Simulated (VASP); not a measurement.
# K2Pt (Fm-3m) in VASP: single point with r2SCAN

Aim: the single point of K2Pt with r2SCAN.

Program: VASP 6.6.1. These are calculated values, not measurements. Logs are shortened: lines on timing, memory, paths and dates and some standing lists are left out, and cuts for length are marked.

### Step 1. The cell of the first run

The structure is cubic, space group Fm-3m (No. 225). Conventional cell: a = 7.548 Å, b = 7.548 Å, c = 7.548 Å, α = 90.00°, β = 90.00°, γ = 90.00°. Within 4.3 Å of K (site symmetry -43m) lie 4 Pt at 3.27 Å and 6 K at 3.77 Å. Pt (site symmetry m-3m) has 8 K at 3.27 Å within 4.3 Å.

### Step 2. Single point, r2SCAN

Contents of POSCAR:

```
K2Pt
1.0
    0.0000000000      3.7738618829      3.7738618829
    3.7738618829      0.0000000000      3.7738618829
    3.7738618829      3.7738618829      0.0000000000
K Pt
2 1
Direct
    0.7500000000      0.7500000000      0.7500000000
    0.2500000000      0.2500000000      0.2500000000
    0.0000000000      0.0000000000      0.0000000000
```

Contents of INCAR.step1:

```
SYSTEM = K2Pt
  ALGO = Normal
  EDIFF = 1E-4
  ENCUT = 520
  GGA = PE
  ISMEAR = 0
  LASPH = .TRUE.
  LCHARG = .FALSE.
  LREAL = .FALSE.
  LWAVE = .TRUE.
  NBANDS = 21
  NELM = 100
  PREC = Accurate
  SIGMA = 0.05
```

Contents of INCAR.step2:

```
SYSTEM = K2Pt
  ALGO = Normal
  EDIFF = 1E-7
  ENCUT = 520
  ISIF = 2
  ISMEAR = 0
  ISTART = 1
  LASPH = .TRUE.
  LCHARG = .TRUE.
  LELF = .TRUE.
  LMIXTAU = .TRUE.
  LREAL = .FALSE.
  LVHAR = .TRUE.
  LWAVE = .FALSE.
  METAGGA = R2SCAN
  NBANDS = 21
  NELM = 100
  PREC = Accurate
  SIGMA = 0.05
```

Contents of KPOINTS:

```
k-points
0
G
  6 6 6
  0 0 0
```

Potentials or basis: VASP PAW PBE potentials, release 64 (K_sv, Pt).

The run is started by

```
cat potpaw_PBE.64/K_sv/POTCAR potpaw_PBE.64/Pt/POTCAR > POTCAR
cp INCAR.step1 INCAR
mpirun -np 1 vasp_std > vasp.out
cp INCAR.step2 INCAR
mpirun -np 1 vasp_std > vasp.out
```

OUTCAR:

```text
SYSTEM = K2Pt
   EDIFF = 1E-7
   ENCUT = 520
   ISIF = 2
   ISMEAR = 0
   ISTART = 1
   LASPH = .TRUE.
   LREAL = .FALSE.
   METAGGA = R2SCAN
   NELM = 100
   PREC = Accurate

 ion  position               nearest neighbor table
   1  0.750  0.750  0.750-   3 3.27   3 3.27   3 3.27   3 3.27   2 3.77   2 3.77   2 3.77   2 3.77
                             2 3.77   2 3.77
   2  0.250  0.250  0.250-   3 3.27   3 3.27   3 3.27   3 3.27   1 3.77   1 3.77   1 3.77   1 3.77
                             1 3.77   1 3.77
   3  0.000  0.000  0.000-   1 3.27   1 3.27   1 3.27   1 3.27   2 3.27   2 3.27   2 3.27   2 3.27

  LATTYP: Found a face centered cubic cell.
 ALAT       =     7.5477237658

  Lattice vectors:

 A1 = (   0.0000000000,   3.7738618829,   3.7738618829)
 A2 = (   3.7738618829,   0.0000000000,   3.7738618829)
 A3 = (   3.7738618829,   3.7738618829,   0.0000000000)

Analysis of symmetry for initial positions (statically):
=====================================================================
 Subroutine PRICEL returns:
 Original cell was already a primitive cell.

 Routine SETGRP: Setting up the symmetry group for a
 face centered cubic supercell.

 Subroutine GETGRP returns: Found 48 space group operations
 (whereof 48 operations were pure point group operations)
 out of a pool of 48 trial point group operations.

The static configuration has the point symmetry O_h .

Analysis of symmetry for dynamics (positions and initial velocities):
=====================================================================
 Subroutine PRICEL returns:
 Original cell was already a primitive cell.

 Routine SETGRP: Setting up the symmetry group for a
 face centered cubic supercell.

 Subroutine GETGRP returns: Found 48 space group operations
 (whereof 48 operations were pure point group operations)
 out of a pool of 48 trial point group operations.

The dynamic configuration has the point symmetry O_h .

 Subroutine INISYM returns: Found 48 space group operations
 (whereof 48 operations are pure point group operations),
 and found     1 'primitive' translations

----------------------------------------------------------------------------------------

                                     Primitive cell

  volume of cell :     107.4949

  direct lattice vectors                    reciprocal lattice vectors
[... 75 lines left out ...]
   LNONCOLLINEAR =      F non collinear calculations
   LSORBIT =      F    spin-orbit coupling
   LASPH  =      T    aspherical Exc in radial PAW
   ENCUT  =  520.0 eV  38.22 Ry    6.18 a.u.   9.92  9.92  9.92*2*pi/ulx,y,z
   NELM   =    100;   NELMIN=  2; NELMDL=  0     # of ELM steps
   EDIFF  = 0.1E-06   stopping-criterion for ELM
   LREAL  =      F    real-space projection
   EDIFFG = 0.1E-05   stopping-criterion for IOM
   NSW    =      0    number of steps for IOM
   IBRION =     -1    ionic relax: 0-MD 1-quasi-New 2-CG
   NFREE  =      0    steps in history (QN), initial steepest desc. (CG)
   ISIF   =      2    stress and relaxation
   ISYM   =      2    0-nonsym 1-usesym 2-fastsym
   POTIM  = 0.5000    time-step for ionic-motion
   TEBEG  =    0.0;   TEEND  =   0.0 temperature during run
   PSTRESS=    0.0 pullay stress
   NELECT =      28.0000    total number of electrons
   NUPDOWN=      -1.0000    fix difference up-down
   EMIN   =  10.00;   EMAX   =-10.00  energy-range for DOS
   EFERMI =   0.00;   METHOD = LEGACY
   ISMEAR =     0;   SIGMA  =   0.05  broadening in eV -4-tet -1-fermi 0-gaus
   EFERMI_NEDOS =   21; number of points for ismear=-14 and -15
   IALGO  =     38    algorithm
   IMIX   =      4    mixing-type and parameters
     AMIX     =   0.40;   BMIX     =  1.00
     AMIX_MAG =   1.60;   BMIX_MAG =  1.00
  volume/ion in A,a.u.               =      35.83       241.80
  Fermi-wavevector in a.u.,A,eV,Ry     =   1.045518  1.975743 14.872635  1.093108
  Thomas-Fermi vector in A             =   2.180317
   LORBIT       =      0    0 simple, 1 ext, 2 COOP (PROOUT), +10 PAW based schemes
   METAGGA = R2SCAN    functional components
   LHFCALC =     F    Hartree Fock is set to
   AEXX    =    0.0000 exact exchange contribution
   IVDW    =     0    specifies the selected vdW correction
   LEPSILON=     F    determine dielectric tensor
   LRPA    =     F    only Hartree local field effects (RPA)
 non-spin polarized calculation
 Gauss-broadening in eV      SIGMA  =   0.05
  energy-cutoff  :      520.00
  volume of cell :      107.49
 maximum number of plane-waves:      2914
   NGX = 19   NGY = 19   NGZ = 19

 number of electron      28.0000005 magnetization

 Free energy of the ion-electron system (eV)
  ---------------------------------------------------
  ext. energy  EPLUGINS =         0.00000000
  ---------------------------------------------------
  free energy    TOTEN  =       -63.61584923 eV

  energy without entropy =      -63.61584923  energy(sigma->0) =      -63.61584923

 E-fermi :   0.5912     XC(G=0):  -8.0222

 val. band max:        0.2648950619   @ k =   0.5000   0.5000   0.0000
 cond. band min:       1.8112385837   @ k =   0.5000   0.0000   0.0000
 fundamental gap:      1.5463435218
 Fermi energy:         0.5911616091

 k-point     1 :       0.0000    0.0000    0.0000
  band No.  band energies     occupation
      1     -30.8929      2.00000
      2     -30.8283      2.00000
      3     -13.7240      2.00000
      4     -13.7240      2.00000
      5     -13.7240      2.00000
      6     -13.5079      2.00000
[... 373 lines left out ...]
     20       7.0138      0.00000
     21       7.4611      0.00000

------------------------ aborting loop because EDIFF is reached ----------------------------------------

  FORCE on cell =-STRESS in cart. coord.  units (eV):
  Direction    XX          YY          ZZ          XY          YZ          ZX
  --------------------------------------------------------------------------------------
  -------------------------------------------------------------------------------------
  Total        0.0324917      0.0324917      0.0324917      0.0000000      0.0000000      0.0000000
  in kB        0.4842788      0.4842788      0.4842788      0.0000000      0.0000000      0.0000000
  external PRESSURE =       0.4842788 kB  Pullay stress =       0.0000000 kB

 VOLUME and BASIS-vectors are now :
 -----------------------------------------------------------------------------
  energy-cutoff  :      520.00
  volume of cell :      107.49
      direct lattice vectors                 reciprocal lattice vectors
     0.000000000  3.773861883  3.773861883    -0.132490275  0.132490275  0.132490275
     3.773861883  0.000000000  3.773861883     0.132490275 -0.132490275  0.132490275
     3.773861883  3.773861883  0.000000000     0.132490275  0.132490275 -0.132490275

 POSITION                                       TOTAL-FORCE (eV/Angst)
 -----------------------------------------------------------------------------------
      5.66079      5.66079      5.66079        -0.000000     -0.000000     -0.000000
      1.88693      1.88693      1.88693         0.000000      0.000000      0.000000
      0.00000      0.00000      0.00000         0.000000      0.000000      0.000000
 -----------------------------------------------------------------------------------
    total drift:                               -0.000000     -0.000000      0.000000

  FREE ENERGIE OF THE ION-ELECTRON SYSTEM (eV)
  ---------------------------------------------------
  free  energy   TOTEN  =       -63.6158492292 eV

  energy  without entropy=      -63.6158492292  energy(sigma->0) =      -63.61584923
```

OUTCAR.step1:

```text
SYSTEM = K2Pt
   EDIFF = 1E-4
   ENCUT = 520
   GGA = PE
   ISMEAR = 0
   LASPH = .TRUE.
   LREAL = .FALSE.
   NELM = 100
[... 597 lines left out ...]
      5.66079      5.66079      5.66079         0.000000      0.000000      0.000000
      1.88693      1.88693      1.88693        -0.000000     -0.000000     -0.000000
      0.00000      0.00000      0.00000        -0.000000     -0.000000      0.000000
 -----------------------------------------------------------------------------------
    total drift:                               -0.000000     -0.000000      0.000000

  FREE ENERGIE OF THE ION-ELECTRON SYSTEM (eV)
  ---------------------------------------------------
  free  energy   TOTEN  =        -8.1492006945 eV

  energy  without entropy=       -8.1492006945  energy(sigma->0) =       -8.14920069
```

It took 100 s on 1 thread of Intel Xeon 6975P-C (Granite Rapids), shared host; peak memory 0.27 GiB.

What came out:

- Free energy: -63.6158 eV
- Pressure: 0.0 GPa
- Band gap on the k mesh: 1.55 eV (least direct gap 1.61 eV)

Caveat: the PAW data sets were made with another functional, which shifts forces and pressure a little; spin-orbit coupling is left out, which moves the levels of the heavy elements. A k mesh can miss the band edges.
